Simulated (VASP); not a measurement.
# NdSi (Pm-3m) in VASP: a series of runs

Runs on NdSi. Level: PBE. Tasks: single point.

All numbers are computed with VASP 6.6.1; they aren't measurements. Logs are shortened: lines on timing, memory, paths and dates and some standing lists are left out, and cuts for length are marked.

**1. The cell of the first run**

It takes space group Pm-3m (No. 221, cubic). Conventional cell: a = 3.551 Å, b = 3.551 Å, c = 3.551 Å, α = 90.00°, β = 90.00°, γ = 90.00°. Nd (site symmetry m-3m) has 8 Si at 3.08 Å and 6 Nd at 3.55 Å within 4.0 Å. Si (site symmetry m-3m) has 8 Nd at 3.08 Å and 6 Si at 3.55 Å within 4.0 Å.

The cell was generated, and may not be a known phase.

**2. Single point, PBE**

The input, INCAR:

```
SYSTEM = NdSi
ALGO = Normal
EDIFF = 1E-6
ENCUT = 500
GGA = PE
GGA_COMPAT = .FALSE.
ISIF = 2
ISMEAR = 0
LASPH = .TRUE.
LCHARG = .TRUE.
LELF = .TRUE.
LMAXMIX = 6
LREAL = .FALSE.
LVHAR = .TRUE.
LWAVE = .FALSE.
NBANDS = 14
NELM = 200
PREC = Accurate
SIGMA = 0.1
```

The input, KPOINTS:

```
k-points
0
G
  6 6 6
  0 0 0
```

The input, POSCAR:

```
NdSi
1.0
    3.5513006300      0.0000000000      0.0000000000
    0.0000000000      3.5513006300      0.0000000000
    0.0000000000      0.0000000000      3.5513006300
Nd Si
1 1
Direct
    0.0000000000      0.0000000000      0.0000000000
    0.5000000000      0.5000000000      0.5000000000
```

Potentials or basis: VASP PAW PBE potentials, release 64 (Nd_3, Si), 4f in core.

The run is started by

```
cat potpaw_PBE.64/Nd_3/POTCAR potpaw_PBE.64/Si/POTCAR > POTCAR
mpirun -np 1 vasp_std > vasp.out
```

OUTCAR:

```text
SYSTEM = NdSi
   EDIFF = 1E-6
   ENCUT = 500
   GGA = PE
   ISIF = 2
   ISMEAR = 0
   LASPH = .TRUE.
   LREAL = .FALSE.
   NELM = 200
   PREC = Accurate

 ion  position               nearest neighbor table
   1  0.000  0.000  0.000-   2 3.08   2 3.08   2 3.08   2 3.08   2 3.08   2 3.08   2 3.08   2 3.08

   2  0.500  0.500  0.500-   1 3.08   1 3.08   1 3.08   1 3.08   1 3.08   1 3.08   1 3.08   1 3.08

  LATTYP: Found a simple cubic cell.
 ALAT       =     3.5513006300

  Lattice vectors:

 A1 = (   3.5513006300,   0.0000000000,   0.0000000000)
 A2 = (   0.0000000000,   3.5513006300,   0.0000000000)
 A3 = (   0.0000000000,   0.0000000000,   3.5513006300)

Analysis of symmetry for initial positions (statically):
=====================================================================
 Subroutine PRICEL returns:
 Original cell was already a primitive cell.

 Routine SETGRP: Setting up the symmetry group for a
 simple cubic supercell.

 Subroutine GETGRP returns: Found 48 space group operations
 (whereof 48 operations were pure point group operations)
 out of a pool of 48 trial point group operations.

The static configuration has the point symmetry O_h .

Analysis of symmetry for dynamics (positions and initial velocities):
=====================================================================
 Subroutine PRICEL returns:
 Original cell was already a primitive cell.

 Routine SETGRP: Setting up the symmetry group for a
 simple cubic supercell.

 Subroutine GETGRP returns: Found 48 space group operations
 (whereof 48 operations were pure point group operations)
 out of a pool of 48 trial point group operations.

The dynamic configuration has the point symmetry O_h .

 Subroutine INISYM returns: Found 48 space group operations
 (whereof 48 operations are pure point group operations),
 and found     1 'primitive' translations

----------------------------------------------------------------------------------------

                                     Primitive cell

  volume of cell :      44.7881

  direct lattice vectors                    reciprocal lattice vectors
     3.551300630  0.000000000  0.000000000     0.281586975  0.000000000  0.000000000
     0.000000000  3.551300630  0.000000000     0.000000000  0.281586975  0.000000000
     0.000000000  0.000000000  3.551300630     0.000000000  0.000000000  0.281586975

  length of vectors
     3.551300630  3.551300630  3.551300630     0.281586975  0.281586975  0.281586975

  position of ions in fractional coordinates (direct lattice)
     0.000000000  0.000000000  0.000000000
     0.500000000  0.500000000  0.500000000

  ion indices of the primitive-cell ions
   primitive index   ion index
                 1           1
                 2           2

----------------------------------------------------------------------------------------

 KPOINTS: k-points

Automatic generation of k-mesh.
 Grid dimensions read from file:
 generate k-points for:    6    6    6

 Generating k-lattice:

  Cartesian coordinates                     Fractional coordinates (reciprocal lattice)
     0.046931162  0.000000000  0.000000000     0.166666667  0.000000000  0.000000000
     0.000000000  0.046931162  0.000000000     0.000000000  0.166666667  0.000000000
     0.000000000  0.000000000  0.046931162     0.000000000  0.000000000  0.166666667

  Length of vectors
     0.046931162  0.046931162  0.046931162

  Shift w.r.t. Gamma in fractional coordinates (k-lattice)
     0.000000000  0.000000000  0.000000000

 Subroutine IBZKPT returns following result:
 ===========================================

 Found     20 irreducible k-points:

 Following reciprocal coordinates:
            Coordinates               Weight
  0.000000  0.000000  0.000000      1.000000
  0.166667  0.000000  0.000000      6.000000
  0.333333  0.000000  0.000000      6.000000
  0.500000  0.000000  0.000000      3.000000
  0.166667  0.166667  0.000000     12.000000
  0.333333  0.166667  0.000000     24.000000
[... 12 lines left out ...]
  0.500000  0.500000  0.333333      6.000000
  0.500000  0.500000  0.500000      1.000000
   k-points           NKPTS =     20   k-points in BZ     NKDIM =     20   number of bands    NBANDS=     14
   number of dos      NEDOS =    301   number of ions     NIONS =      2
   total plane-waves  NPLWV =  21952
   dimension x,y,z NGX =    28 NGY =   28 NGZ =   28
   dimension x,y,z NGXF=    56 NGYF=   56 NGZF=   56
   ions per type =               1   1
   NGX,Y,Z   is equivalent  to a cutoff of  13.11, 13.11, 13.11 a.u.
   NGXF,Y,Z  is equivalent  to a cutoff of  26.22, 26.22, 26.22 a.u.
 SYSTEM =  NdSi
   PREC   = accura    normal or accurate (medium, high low for compatibility)
   ISTART =      0    job   : 0-new  1-cont  2-samecut
   ICHARG =      2    charge: 1-file 2-atom 10-const
   ISPIN  =      1    spin polarized calculation?
   LNONCOLLINEAR =      F non collinear calculations
   LSORBIT =      F    spin-orbit coupling
   LASPH  =      T    aspherical Exc in radial PAW
   ENCUT  =  500.0 eV  36.75 Ry    6.06 a.u.   6.47  6.47  6.47*2*pi/ulx,y,z
   NELM   =    200;   NELMIN=  2; NELMDL= -5     # of ELM steps
   EDIFF  = 0.1E-05   stopping-criterion for ELM
   LREAL  =      F    real-space projection
   EDIFFG = 0.1E-04   stopping-criterion for IOM
   NSW    =      0    number of steps for IOM
   IBRION =     -1    ionic relax: 0-MD 1-quasi-New 2-CG
   NFREE  =      0    steps in history (QN), initial steepest desc. (CG)
   ISIF   =      2    stress and relaxation
   ISYM   =      2    0-nonsym 1-usesym 2-fastsym
   POTIM  = 0.5000    time-step for ionic-motion
   TEBEG  =    0.0;   TEEND  =   0.0 temperature during run
   PSTRESS=    0.0 pullay stress
   NELECT =      15.0000    total number of electrons
   NUPDOWN=      -1.0000    fix difference up-down
   EMIN   =  10.00;   EMAX   =-10.00  energy-range for DOS
   EFERMI =   0.00;   METHOD = LEGACY
   ISMEAR =     0;   SIGMA  =   0.10  broadening in eV -4-tet -1-fermi 0-gaus
   EFERMI_NEDOS =   21; number of points for ismear=-14 and -15
   IALGO  =     38    algorithm
   IMIX   =      4    mixing-type and parameters
     AMIX     =   0.40;   BMIX     =  1.00
     AMIX_MAG =   1.60;   BMIX_MAG =  1.00
  volume/ion in A,a.u.               =      22.39       151.12
  Fermi-wavevector in a.u.,A,eV,Ry     =   1.136888  2.148407 17.585736  1.292515
  Thomas-Fermi vector in A             =   2.273593
   LORBIT       =      0    0 simple, 1 ext, 2 COOP (PROOUT), +10 PAW based schemes
   GGA     = PE    functional components
   LHFCALC =     F    Hartree Fock is set to
   AEXX    =    0.0000 exact exchange contribution
   IVDW    =     0    specifies the selected vdW correction
   LEPSILON=     F    determine dielectric tensor
   LRPA    =     F    only Hartree local field effects (RPA)
 non-spin polarized calculation
 Gauss-broadening in eV      SIGMA  =   0.10
  energy-cutoff  :      500.00
  volume of cell :       44.79
 maximum number of plane-waves:      1155
 NGX is ok and might be reduce to    28
   NGX = 13   NGY = 13   NGZ = 13

 number of electron      15.0000000 magnetization

 Free energy of the ion-electron system (eV)
  ---------------------------------------------------
  ext. energy  EPLUGINS =         0.00000000
  ---------------------------------------------------
  free energy    TOTEN  =       -10.81054721 eV

  energy without entropy =      -10.80242255  energy(sigma->0) =      -10.80648488

 E-fermi :   6.0194     XC(G=0): -10.6165

 val. band max:        5.9676516635   @ k =   0.3333   0.0000   0.0000
 cond. band min:       6.1799606208   @ k =   0.5000   0.5000   0.1667
 fundamental gap:      0.2123089573
 Fermi energy:         6.0193706750

 k-point     1 :       0.0000    0.0000    0.0000
  band No.  band energies     occupation
      1     -31.8001      2.00000
      2     -12.6638      2.00000
      3     -12.6638      2.00000
      4     -12.6638      2.00000
      5      -3.2269      2.00000
      6       4.6421      2.00000
      7       4.6421      2.00000
      8       7.7328      0.00000
      9       7.7328      0.00000
     10       7.7328      0.00000
     11      10.1947      0.00000
     12      10.1947      0.00000
     13      10.1947      0.00000
     14      12.6816      0.00000

 k-point     2 :       0.1667    0.0000    0.0000
  band No.  band energies     occupation
      1     -31.7835      2.00000
      2     -12.9093      2.00000
      3     -12.6411      2.00000
      4     -12.6411      2.00000
      5      -2.7900      2.00000
      6       4.2985      2.00000
      7       4.8721      2.00000
      8       6.9678      0.00000
      9       6.9678      0.00000
     10       7.6269      0.00000
     11      10.3530      0.00000
     12      10.9916      0.00000
     13      10.9916      0.00000
     14      13.7315      0.00000

 k-point     3 :       0.3333    0.0000    0.0000
  band No.  band energies     occupation
      1     -31.7500      2.00000
      2     -13.3587      2.00000
      3     -12.5952      2.00000
      4     -12.5952      2.00000
      5      -1.7146      2.00000
      6       2.6563      2.00000
      7       5.4479      2.00000
      8       5.9677      1.53548
      9       5.9677      1.53548
     10       9.5064      0.00000
     11      10.7144      0.00000
     12      11.5444      0.00000
     13      12.4131      0.00000
     14      12.4131      0.00000
[... 256 lines left out ...]
 k-point    19 :       0.5000    0.5000    0.3333
  band No.  band energies     occupation
      1     -31.6233      2.00000
      2     -13.2696      2.00000
      3     -13.2696      2.00000
      4     -13.0579      2.00000
      5      -0.2985      2.00000
      6       2.4199      2.00000
      7       2.4199      2.00000
      8       3.5910      2.00000
      9       8.8027      0.00000
     10      10.4634      0.00000
     11      10.4634      0.00000
     12      12.8436      0.00000
     13      14.0553      0.00000
     14      14.4973      0.00000

 k-point    20 :       0.5000    0.5000    0.5000
  band No.  band energies     occupation
      1     -31.6078      2.00000
      2     -13.2332      2.00000
      3     -13.2332      2.00000
      4     -13.2332      2.00000
      5       0.7307      2.00000
      6       1.9837      2.00000
      7       1.9837      2.00000
      8       1.9837      2.00000
      9      11.3245      0.00000
     10      11.3245      0.00000
     11      11.3245      0.00000
     12      12.9037      0.00000
     13      12.9037      0.00000
     14      15.0460      0.00000

------------------------ aborting loop because EDIFF is reached ----------------------------------------

  FORCE on cell =-STRESS in cart. coord.  units (eV):
  Direction    XX          YY          ZZ          XY          YZ          ZX
  --------------------------------------------------------------------------------------
  -------------------------------------------------------------------------------------
  Total        1.8609244      1.8609244      1.8609244      0.0000000      0.0000000     -0.0000000
  in kB       66.5697621     66.5697621     66.5697621      0.0000000      0.0000000     -0.0000000
  external PRESSURE =      66.5697621 kB  Pullay stress =       0.0000000 kB

 VOLUME and BASIS-vectors are now :
 -----------------------------------------------------------------------------
  energy-cutoff  :      500.00
  volume of cell :       44.79
      direct lattice vectors                 reciprocal lattice vectors
     3.551300630  0.000000000  0.000000000     0.281586975  0.000000000  0.000000000
     0.000000000  3.551300630  0.000000000     0.000000000  0.281586975  0.000000000
     0.000000000  0.000000000  3.551300630     0.000000000  0.000000000  0.281586975

 POSITION                                       TOTAL-FORCE (eV/Angst)
 -----------------------------------------------------------------------------------
      0.00000      0.00000      0.00000         0.000000      0.000000      0.000000
      1.77565      1.77565      1.77565         0.000000      0.000000      0.000000
 -----------------------------------------------------------------------------------
    total drift:                               -0.000000      0.000000     -0.000000

  FREE ENERGIE OF THE ION-ELECTRON SYSTEM (eV)
  ---------------------------------------------------
  free  energy   TOTEN  =       -10.8105472139 eV

  energy  without entropy=      -10.8024225547  energy(sigma->0) =      -10.80648488
```

It took 15 s on 1 thread of Intel Xeon 8259CL, shared host; peak memory 0.16 GiB.

What came out:

| Property | Result |
| --- | --- |
| Free energy | -10.8105 eV |
| Pressure | 6.7 GPa |
| Band gap on the k mesh | zero (an odd number of electrons rules out a gap without spin polarisation) |

Levels at points of the mesh, in eV from the Fermi level:
| k point | band 6 | band 7 | band 8 | band 9 | band 10 | band 11 |
| --- | --- | --- | --- | --- | --- | --- |
| (0.00, 0.00, 0.00) | -1.38 | -1.38 | 1.71 | 1.71 | 1.71 | 4.18 |
| (0.50, 0.00, 0.00) | -4.57 | -0.44 | -0.44 | -0.18 | 4.55 | 4.91 |
| (0.50, 0.50, 0.00) | -1.61 | -1.61 | -0.69 | 1.78 | 1.78 | 2.62 |
| (0.50, 0.50, 0.50) | -4.04 | -4.04 | -4.04 | 5.31 | 5.31 | 5.31 |

Caveat: the cell stands under pressure; spin-orbit coupling is left out, which moves the levels of the heavy elements; the 4f electrons are frozen in the core, so they carry no moment and show no levels; an odd number of electrons without spin polarisation forces a metal; a magnetic or distorted state may lie lower. Spin polarisation is off, so any magnetic state and its effect on volume and gap are missing.

[end of part 1 of 2]

The gap in the log of VASP goes by the Fermi energy; the results here count the filled bands.